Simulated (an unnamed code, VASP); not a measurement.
## Cross-check of AgO between VASP and the unnamed code

Wanted: the spread between two codes on one cell, functional and k mesh.

Main program and level: unnamed code; plane waves, with VASP 6.6.1 beside it; single point at PBEsol.

## (1) Set-up

The cell holds 54 atoms: 27 Ag and 27 O. Its edges and angles: a = 10.489 Å, b = 10.489 Å, c = 10.489 Å, α = 60.0°, β = 60.0°, γ = 60.0°. It derives from AgO.

## (2) VASP: single point, PBEsol

With cell and atoms fixed, the geometry can't cause a difference; cores, projectors, grids and the points listed under the comparison can.

Lines of VASP's logs that name or quote its potential files are left out.

Contents of INCAR:

```
SYSTEM = AgO
PREC = Normal
ENCUT = 400
EDIFF = 1E-05
NELM = 120
ISMEAR = 1
SIGMA = 0.2
LREAL = Auto
ALGO = Fast
GGA = PS
LASPH = .TRUE.
LORBIT = 11
LWAVE = .FALSE.
LCHARG = .FALSE.
KPAR = 4
NCORE = 2
```

Contents of POSCAR:

```
AgO
1.0
    0.0000000000      7.4165995320      7.4165995320
    7.4165995320      0.0000000000      7.4165995320
    7.4165995320      7.4165995320      0.0000000000
Ag O
27 27
Direct
    0.0000000000      0.0000000000      0.0000000000
    0.0000000000      0.0000000000      0.3333333333
    0.0000000000      0.0000000000      0.6666666667
    0.0000000000      0.3333333333      0.0000000000
    0.0000000000      0.3333333333      0.3333333333
    0.0000000000      0.3333333333      0.6666666667
    0.0000000000      0.6666666667      0.0000000000
    0.0000000000      0.6666666667      0.3333333333
    0.0000000000      0.6666666667      0.6666666667
    0.3333333333      0.0000000000      0.0000000000
    0.3333333333      0.0000000000      0.3333333333
    0.3333333333      0.0000000000      0.6666666667
    0.3333333333      0.3333333333      0.0000000000
    0.3333333333      0.3333333333      0.3333333333
    0.3333333333      0.3333333333      0.6666666667
    0.3333333333      0.6666666667      0.0000000000
    0.3333333333      0.6666666667      0.3333333333
    0.3333333333      0.6666666667      0.6666666667
    0.6666666667      0.0000000000      0.0000000000
    0.6666666667      0.0000000000      0.3333333333
    0.6666666667      0.0000000000      0.6666666667
    0.6666666667      0.3333333333      0.0000000000
    0.6666666667      0.3333333333      0.3333333333
    0.6666666667      0.3333333333      0.6666666667
    0.6666666667      0.6666666667      0.0000000000
    0.6666666667      0.6666666667      0.3333333333
    0.6666666667      0.6666666667      0.6666666667
    0.2500000000      0.2500000000      0.2500000000
    0.2500000000      0.2500000000      0.5833333333
    0.2500000000      0.2500000000      0.9166666667
    0.2500000000      0.5833333333      0.2500000000
    0.2500000000      0.5833333333      0.5833333333
    0.2500000000      0.5833333333      0.9166666667
    0.2500000000      0.9166666667      0.2500000000
    0.2500000000      0.9166666667      0.5833333333
    0.2500000000      0.9166666667      0.9166666667
    0.5833333333      0.2500000000      0.2500000000
    0.5833333333      0.2500000000      0.5833333333
    0.5833333333      0.2500000000      0.9166666667
    0.5833333333      0.5833333333      0.2500000000
    0.5833333333      0.5833333333      0.5833333333
    0.5833333333      0.5833333333      0.9166666667
    0.5833333333      0.9166666667      0.2500000000
    0.5833333333      0.9166666667      0.5833333333
    0.5833333333      0.9166666667      0.9166666667
    0.9166666667      0.2500000000      0.2500000000
    0.9166666667      0.2500000000      0.5833333333
    0.9166666667      0.2500000000      0.9166666667
    0.9166666667      0.5833333333      0.2500000000
    0.9166666667      0.5833333333      0.5833333333
    0.9166666667      0.5833333333      0.9166666667
    0.9166666667      0.9166666667      0.2500000000
    0.9166666667      0.9166666667      0.5833333333
    0.9166666667      0.9166666667      0.9166666667
```

Contents of KPOINTS:

```
Automatic mesh
0
Gamma
3 3 3
0 0 0
```

PAW data sets: Ag and O (PBE family, release 64).

Command:

```console
$ mpirun -np 8 vasp_std
```

Numbers of over 12 decimals in the logs are rounded to 6 here.

What it wrote:

```text
[banner, memory and clock lines left out]
running    8 mpi-ranks, on    1 nodes
[...]
|                                                                             |
|               ----> ADVICE to this user running VASP <----                  |
|                                                                             |
|     You enforced a specific xc type in the INCAR file but a different       |
|     [... a line on the potential file left out ...]
|     I HOPE YOU KNOW WHAT YOU ARE DOING!                                     |
|                                                                             |

 LDA part: xc-table for (Slater+PW92), standard interpolation
 POSCAR, INCAR and KPOINTS ok, starting setup
[...]
entering main loop
       N       E                     dE             d eps       ncg     rms          rms(c)
DAV:   1     0.320939521706E+04    0.32094E+04   -0.20559E+05  2200   0.133E+03
DAV:   2     0.741664252601E+01   -0.32020E+04   -0.30833E+04  2388   0.352E+02
DAV:   3    -0.263581555472E+03   -0.27100E+03   -0.25969E+03  2373   0.100E+02
DAV:   4    -0.269943756944E+03   -0.63622E+01   -0.62902E+01  2360   0.158E+01
[...]
RMM:  14    -0.218379326029E+03    0.75415E-04   -0.32497E-04  2344   0.253E-02    0.473E-02
RMM:  15    -0.218379290878E+03    0.35151E-04   -0.26460E-04  2222   0.262E-02    0.904E-03
RMM:  16    -0.218379291734E+03   -0.85580E-06   -0.24023E-05  1561   0.832E-03
   1 F= -.21837929E+03 E0= -.21838220E+03  d E =0.871054E-02
```

Parts of OUTCAR (step 2):

```text
  Total      -18.3496353    -18.3496353    -18.3496353      0.0000000     -0.0000000      0.0000000
  in kB      -36.0324286    -36.0324286    -36.0324286      0.0000000     -0.0000000      0.0000000
  external PRESSURE =     -36.0324286 kB  Pullay stress =       0.0000000 kB

 POSITION                                       TOTAL-FORCE (eV/Angst)
 -----------------------------------------------------------------------------------
      0.00000      0.00000      0.00000        -0.000000      0.000000     -0.000000
      2.47220      2.47220      0.00000         0.000000     -0.000000      0.000000
      4.94440      4.94440      0.00000         0.000000     -0.000000      0.000000
      2.47220      0.00000      2.47220        -0.000000      0.000000      0.000000
      4.94440      2.47220      2.47220         0.000000     -0.000000      0.000000
      7.41660      4.94440      2.47220         0.000000      0.000000      0.000000
      4.94440      0.00000      4.94440        -0.000000      0.000000      0.000000
      7.41660      2.47220      4.94440         0.000000     -0.000000      0.000000
      9.88880      4.94440      4.94440         0.000000      0.000000      0.000000
      0.00000      2.47220      2.47220        -0.000000      0.000000      0.000000
      2.47220      4.94440      2.47220         0.000000     -0.000000      0.000000
      4.94440      7.41660      2.47220         0.000000     -0.000000      0.000000
      2.47220      2.47220      4.94440        -0.000000      0.000000      0.000000
      4.94440      4.94440      4.94440         0.000000     -0.000000      0.000000
[...]
-----------------------------------------------------------------------------------
    total drift:                               -0.000205     -0.000205     -0.000291

  FREE ENERGIE OF THE ION-ELECTRON SYSTEM (eV)
  ---------------------------------------------------
  free  energy   TOTEN  =      -218.3792917338 eV

  energy  without entropy=     -218.3880022701  energy(sigma->0) =     -218.38219525

[... 1 further part left out ...]
```

This run has no spin polarisation. Its electron count is odd, so without a moment it is a metal by construction. The k-mesh is coarse for a metal.

## (3) the unnamed code: single point, PBEsol

The unnamed code runs on its default PAW (the set named soft_2) files.

The same cell, functional, mesh and smearing now go to the unnamed code, which takes its cutoff from its data sets.

Contents of input.yaml:

```yaml
crystal:
  lattice:
    - [0.0, 7.416599532, 7.416599532]
    - [7.416599532, 0.0, 7.416599532]
    - [7.416599532, 7.416599532, 0.0]
  atoms:
    - { symbol: Ag, position: [0.0, 0.0, 0.0] }
    - { symbol: Ag, position: [0.0, 0.0, 0.3333333333] }
    - { symbol: Ag, position: [0.0, 0.0, 0.6666666667] }
    - { symbol: Ag, position: [0.0, 0.3333333333, 0.0] }
    - { symbol: Ag, position: [0.0, 0.3333333333, 0.3333333333] }
    - { symbol: Ag, position: [0.0, 0.3333333333, 0.6666666667] }
    - { symbol: Ag, position: [0.0, 0.6666666667, 0.0] }
    - { symbol: Ag, position: [0.0, 0.6666666667, 0.3333333333] }
    - { symbol: Ag, position: [0.0, 0.6666666667, 0.6666666667] }
    - { symbol: Ag, position: [0.3333333333, 0.0, 0.0] }
    - { symbol: Ag, position: [0.3333333333, 0.0, 0.3333333333] }
    - { symbol: Ag, position: [0.3333333333, 0.0, 0.6666666667] }
    - { symbol: Ag, position: [0.3333333333, 0.3333333333, 0.0] }
    - { symbol: Ag, position: [0.3333333333, 0.3333333333, 0.3333333333] }
    - { symbol: Ag, position: [0.3333333333, 0.3333333333, 0.6666666667] }
    - { symbol: Ag, position: [0.3333333333, 0.6666666667, 0.0] }
    - { symbol: Ag, position: [0.3333333333, 0.6666666667, 0.3333333333] }
    - { symbol: Ag, position: [0.3333333333, 0.6666666667, 0.6666666667] }
    - { symbol: Ag, position: [0.6666666667, 0.0, 0.0] }
    - { symbol: Ag, position: [0.6666666667, 0.0, 0.3333333333] }
    - { symbol: Ag, position: [0.6666666667, 0.0, 0.6666666667] }
    - { symbol: Ag, position: [0.6666666667, 0.3333333333, 0.0] }
    - { symbol: Ag, position: [0.6666666667, 0.3333333333, 0.3333333333] }
    - { symbol: Ag, position: [0.6666666667, 0.3333333333, 0.6666666667] }
    - { symbol: Ag, position: [0.6666666667, 0.6666666667, 0.0] }
    - { symbol: Ag, position: [0.6666666667, 0.6666666667, 0.3333333333] }
    - { symbol: Ag, position: [0.6666666667, 0.6666666667, 0.6666666667] }
    - { symbol: O, position: [0.25, 0.25, 0.25] }
    - { symbol: O, position: [0.25, 0.25, 0.5833333333] }
    - { symbol: O, position: [0.25, 0.25, 0.9166666667] }
    - { symbol: O, position: [0.25, 0.5833333333, 0.25] }
    - { symbol: O, position: [0.25, 0.5833333333, 0.5833333333] }
    - { symbol: O, position: [0.25, 0.5833333333, 0.9166666667] }
    - { symbol: O, position: [0.25, 0.9166666667, 0.25] }
    - { symbol: O, position: [0.25, 0.9166666667, 0.5833333333] }
    - { symbol: O, position: [0.25, 0.9166666667, 0.9166666667] }
    - { symbol: O, position: [0.5833333333, 0.25, 0.25] }
    - { symbol: O, position: [0.5833333333, 0.25, 0.5833333333] }
    - { symbol: O, position: [0.5833333333, 0.25, 0.9166666667] }
    - { symbol: O, position: [0.5833333333, 0.5833333333, 0.25] }
    - { symbol: O, position: [0.5833333333, 0.5833333333, 0.5833333333] }
    - { symbol: O, position: [0.5833333333, 0.5833333333, 0.9166666667] }
    - { symbol: O, position: [0.5833333333, 0.9166666667, 0.25] }
    - { symbol: O, position: [0.5833333333, 0.9166666667, 0.5833333333] }
    - { symbol: O, position: [0.5833333333, 0.9166666667, 0.9166666667] }
    - { symbol: O, position: [0.9166666667, 0.25, 0.25] }
    - { symbol: O, position: [0.9166666667, 0.25, 0.5833333333] }
    - { symbol: O, position: [0.9166666667, 0.25, 0.9166666667] }
    - { symbol: O, position: [0.9166666667, 0.5833333333, 0.25] }
    - { symbol: O, position: [0.9166666667, 0.5833333333, 0.5833333333] }
    - { symbol: O, position: [0.9166666667, 0.5833333333, 0.9166666667] }
    - { symbol: O, position: [0.9166666667, 0.9166666667, 0.25] }
    - { symbol: O, position: [0.9166666667, 0.9166666667, 0.5833333333] }
    - { symbol: O, position: [0.9166666667, 0.9166666667, 0.9166666667] }
hamiltonian:
  xc: pbesol
  pseudopotentials: { kind: paw }
kpoints:
  mp_grid: { grid: [3, 3, 3] }
scf:
  occupations: { method: methfessel_paxton, width: 0.2 }
  n_extra_bands: 17
output:
  forces: true
  stress: true
  eigenvalues: true
```

Command:

```console
$ dft run input.yaml --threads 8 --pin off --max-ram 18432MiB --backend cpu --events-out ev --progress --plain --runs-dir out
```

What it wrote:

```text
scf.n_extra_bands = 17 over 338 filled bands (N_el = 675.0): the run solves 355 bands
Engine: dft, aarch64-unknown-linux-gnu
Pseudopotentials: kind: paw
Pseudopotential: Ag, paw, valence charge 19, recommended cutoff 420 eV (normal), Ag.paw
Pseudopotential: O, paw, valence charge 6, recommended cutoff 420 eV (normal), O.paw
Functional definition: PBEsol
  exchange = pbesol_x
  correlation = pbesol_c
Crystal: 54 atoms, lattice volume = 815.914 Å³
Basis set: ecut = 420 eV, 16049 PW (Γ), exchange–correlation on 144×144×144 points (8 copies of the dense FFT grid, shifted against one another)
Bands: 355, of which v1, the nominal top of the filled ones, is band 338 counted from 1 (337 counted from 0)
Symmetry: 648 space group operations
Space group: F-43m (ITA 216), of the structure as read, at distance tolerance 9.3e-5 Å
k-points: 4 of 27 (time reversal used)
Non-local potential: Ag, projectors of the file, l = 0: 3, l = 1: 2, l = 2: 2, l = 3: 1
Non-local potential: O, projectors of the file, l = 0: 2, l = 1: 2, l = 2: 1
PAW form: soft (Blöchl's): semilocal exchange-correlation on the pseudo side does not see the compensation charge
PAW frozen core: Ag, regenerated for the run's functional, and the local potential with it (the file was generated under x = pbe(κ = 0.804, μ = 0.219515), c = pbe(β = 0.066725))
PAW frozen core: O, regenerated for the run's functional, and the local potential with it (the file was generated under x = pbe(κ = 0.804, μ = 0.219515), c = pbe(β = 0.066725))
PAW one-centre angular grid: Ag, 590 points (default); XC on 64 Gauss nodes
PAW one-centre angular grid: O, 110 points (default); XC on 64 Gauss nodes
Initial density: superposition of atomic densities (neutral atoms: chi_scale 0, normalization atom), corrected by the library's trained network
Initial wavefunctions: pseudopotential atomic-orbital guess
Functional: x = pbesol(κ = 0.804, μ = 0.123457), c = pbesol(β = 0.046)
SCF iter   1: F=—  HF=-218162.351156 eV  |F-HF|=—  |Δ(HF+E_count)|=         —  Δρ=1.54e-2  dr2=1.68e0  ethr=1.77e-3  ⟨swp⟩=5.0  Hψ=4374  notcnv=0
preconditioner: auto → LDOS  [metal: Δε(μ)=0.015 eV  Ē_g=5.642 eV  σ=0.200 eV  W_gap=0.06  n_scr=258 (ndim 8)  ℏωp=27.9 eV  f_vac=0.103  D(μ)=62.09/eV (n_scr^D=724)  β→1.0]
SCF iter   2: F=—  HF=-218162.081990 eV  |F-HF|=—  |Δ(HF+E_count)|=   2.69e-1  S|Δr|=    0.00e0  Δρ=9.54e-3  dr2=5.16e-1  ethr=2.50e-4  ⟨swp⟩=2.0  Hψ=2792  notcnv=0
SCF iter   3: F=—  HF=-218161.977265 eV  |F-HF|=—  |Δ(HF+E_count)|=   1.05e-1  S|Δr|=    0.00e0  Δρ=3.57e-3  dr2=1.19e-1  ethr=7.65e-5  ⟨swp⟩=2.0  Hψ=2662  notcnv=0
SCF iter   4: F=—  HF=-218161.960568 eV  |F-HF|=—  |Δ(HF+E_count)|=   1.67e-2  S|Δr|=    0.00e0  Δρ=1.83e-3  dr2=3.14e-2  ethr=1.76e-5  ⟨swp⟩=2.0  Hψ=2136  notcnv=0
SCF iter   5: F=—  HF=-218161.954229 eV  |F-HF|=—  |Δ(HF+E_count)|=   6.34e-3  S|Δr|=    0.00e0  Δρ=1.98e-4  dr2=4.45e-4  ethr=4.65e-6  ⟨swp⟩=2.0  Hψ=2228  notcnv=0
SCF iter   6: F=—  HF=-218161.953645 eV  |F-HF|=—  |Δ(HF+E_count)|=   5.84e-4  S|Δr|=    0.00e0  Δρ=3.25e-5  dr2=6.71e-6  ethr=6.60e-8  ⟨swp⟩=2.0  Hψ=2204  notcnv=0
SCF iter   7: F=—  HF=-218161.954061 eV  |F-HF|=—  |Δ(HF+E_count)|=   4.16e-4  S|Δr|=    0.00e0  Δρ=3.30e-6  dr2=3.67e-8  ethr=1.48e-11  ⟨swp⟩=3.8  Hψ=6198  notcnv=0
SCF iter   8: F=-218161.954061 eV  HF=-218161.954061 eV  |F-HF|=3.20e-10  |Δ(HF+E_count)|=   1.81e-8  S|Δr|=    0.00e0  Δρ=5.12e-7  dr2=1.08e-9  ethr=5.43e-12  ⟨swp⟩=1.0  Hψ=3774  notcnv=0
SCF 1 converged in 8 iterations: F = -218161.954061 eV  dr2 = 1.08e-9
  greatest PAW one-centre occupation: 1.001 electrons in one spin orbital (limit 2), on the Ag atom at site 26 (counted from 0), in its partial waves of l = 0
SCF converged after 8 iterations
Stability not checked: this state was not tested for a lower state beside it, because cold or Methfessel-Paxton smearing, or corrected tetrahedra, fill the levels in a way that the test cannot read (fill_not_monotonic; see scf.lower_state_search)
Free energy (F): -218161.954061 eV
Harris-Foulkes:  -218161.954061 eV  (|F-HF|=3.20e-10)
Internal energy: -218161.961119 eV  (E = F + TS)
E sigma→0 (E₀):  -218161.955826 eV
Entropy (-TS):   0.007058 eV (0.131 meV/atom)
Fermi energy:    9.628100 eV
--- Per-component energies (eV) ---
  E_band       = -9415.376874
  E_kinetic    = 18805.497980
  E_local      = -83646.545544  (includes V_loc(G=0)·N_el)
  E_nonlocal   = 3589.054142
  E_hartree    = 36302.671607
  E_xc         = -6850.687843
  E_vxc        = -8751.487381  (∫ρ·V_xc dr)
  E_paw        = -107620.011438  (= ΣΔE_a)
  E_vpaw       = -12017.311340  (= ΣTr[D̂ρ^β])
  E_aug_tail   = 0.069831  (compensation charges beyond the density's cutoff)
  E_ewald      = -78751.676581
  E_core_change = 9.666728  (= ΣΔE_core)
  E_smearing   = 0.007058  (= −TS)
  E_closure    = 0.000000  (closes the sum)
  Σ components = -218161.954061   (vs F -218161.954061, Δ=0.00e0)
--- Forces (eV/Å), atoms counted from 1 ---
  atom   1  Ag    -0.00000000    -0.00000000    -0.00000000
  atom   2  Ag    -0.00000000    -0.00000000    -0.00000000
  atom   3  Ag    -0.00000000    -0.00000000    -0.00000000
  atom   4  Ag    -0.00000000    -0.00000000    -0.00000000
  atom   5  Ag     0.00000000    -0.00000000    -0.00000000
  atom   6  Ag    -0.00000000    -0.00000000    -0.00000000
  atom   7  Ag    -0.00000000    -0.00000000    -0.00000000
  atom   8  Ag    -0.00000000    -0.00000000    -0.00000000
  atom   9  Ag    -0.00000000    -0.00000000    -0.00000000
  atom  10  Ag     0.00000000    -0.00000000     0.00000000
  atom  11  Ag     0.00000000    -0.00000000     0.00000000
  atom  12  Ag     0.00000000    -0.00000000    -0.00000000
  atom  13  Ag     0.00000000    -0.00000000    -0.00000000
  atom  14  Ag     0.00000000    -0.00000000    -0.00000000
  atom  15  Ag     0.00000000    -0.00000000    -0.00000000
  atom  16  Ag     0.00000000    -0.00000000    -0.00000000
  atom  17  Ag     0.00000000    -0.00000000    -0.00000000
  atom  18  Ag     0.00000000    -0.00000000    -0.00000000
  atom  19  Ag    -0.00000000    -0.00000000     0.00000000
  atom  20  Ag    -0.00000000    -0.00000000     0.00000000
  atom  21  Ag    -0.00000000    -0.00000000     0.00000000
  atom  22  Ag    -0.00000000    -0.00000000     0.00000000
  atom  23  Ag    -0.00000000    -0.00000000     0.00000000
  atom  24  Ag    -0.00000000    -0.00000000     0.00000000
[...]
atom  47  O     -0.00000000     0.00000000    -0.00000000
  atom  48  O     -0.00000000     0.00000000    -0.00000000
  atom  49  O     -0.00000000    -0.00000000    -0.00000000
  atom  50  O     -0.00000000     0.00000000    -0.00000000
  atom  51  O     -0.00000000    -0.00000000    -0.00000000
  atom  52  O     -0.00000000     0.00000000    -0.00000000
  atom  53  O     -0.00000000     0.00000000    -0.00000000
  atom  54  O     -0.00000000     0.00000000    -0.00000000
  max |Σ_I F_I| component: 4.12e-16 eV/Å
--- Stress (GPa, compression-positive) ---
        0.302774      -0.000000       0.000000
       -0.000000       0.302774      -0.000000
       -0.000000      -0.000000       0.302774
  P = ⅓ Tr σ = 0.3028 GPa (3.028 kbar)
--- Band table (eV) ---
  k-point 0: bands = [... 334 lower, 9.8827, 9.8827, 9.8827, 9.8827, 9.8827, 9.8827, 9.8827, 9.8827, ... 13 higher]
  k-point 1: bands = [... 334 lower, 9.5698, 9.6466, 9.6466, 9.6848, 9.7313, 9.7313, 9.7313, 9.8261, ... 13 higher]
  k-point 2: bands = [... 334 lower, 9.5389, 9.5389, 9.5389, 9.5389, 9.6301, 9.6301, 9.6301, 9.6301, ... 13 higher]
  k-point 3: bands = [... 334 lower, 9.4425, 9.4425, 9.5550, 9.5550, 9.7221, 9.7221, 9.7221, 9.7221, ... 13 higher]
```

Wall time 44 s (8 threads of Arm Neoverse N1, shared host); peak memory 5.1 GiB; 5.7 min of CPU time.

The run ends at a pressure of 0.30 GPa.

## (4) Comparison

Known differences besides the PAW data sets themselves: the data sets hold 675 valence electrons in the unnamed code (default PAW (the set named soft_2) files) and 459 in VASP; the cutoff is 420 eV in the unnamed code and 400 eV in VASP (PREC = Normal, projectors in real space); the unnamed code makes its cores anew for this functional, VASP keeps those of its PBE data sets. Total energies have different zeros and are not compared.

Compared:

| quantity | unnamed code | VASP | difference |
| --- | --- | --- | --- |
| pressure (GPa) | 0.30 | -3.60 | +3.91 |

The unnamed code's pressure holds a Pulay correction of 0.46 GPa; VASP's holds none.

## (5) Looking for the cause

The difference is large enough to ask for its cause, so further runs change the set-up of one program at a time, as the table lists.

| run | difference in pressure (GPa) |
| --- | --- |
| as above | 3.9 |
| cores kept as stored, as VASP does, whose cores stay as stored | 3.9 |
| unnamed code's larger PAW set (cutoff 900 eV) | 3.9 |
| norm-conserving potentials (cutoff 1143 eV) | 4.0 |

Wall times of the further runs, in the table's order: the unnamed code 45 s, the unnamed code 2.3 min and the unnamed code 3 min, on 8 threads of Arm Neoverse N1, shared host.

## (6) What came out

| Item | Value |
| --- | --- |
| difference in pressure (single point, PBEsol) | 3.9 GPa |

What this shows: The difference in pressure is 3.9 GPa (single point, PBEsol), beyond the 1 GPa picked in this series as the mark of a large difference. For single point, PBEsol: no further run halves the difference in pressure; only the unnamed code's side was varied, and the unnamed code's runs with other potentials lie closer to each other than to VASP, which for this quantity points to VASP's side; this was not tested here. Differences of this kind measure data sets and numerical settings, not the functional's error against experiment.

[Lines on the potential files, build, host, timing and source positions are cut from VASP's logs without a mark.]

[Logs are printed without paths, hosts, clocks, repeated set-up lines and the standing remarks that a program may print on its own settings, such as how far it seeks lower states.]

[Hosts, paths, dates, database ids (printed as entryN), source tags and the programs' standing remarks are cut or masked in the printed files.]
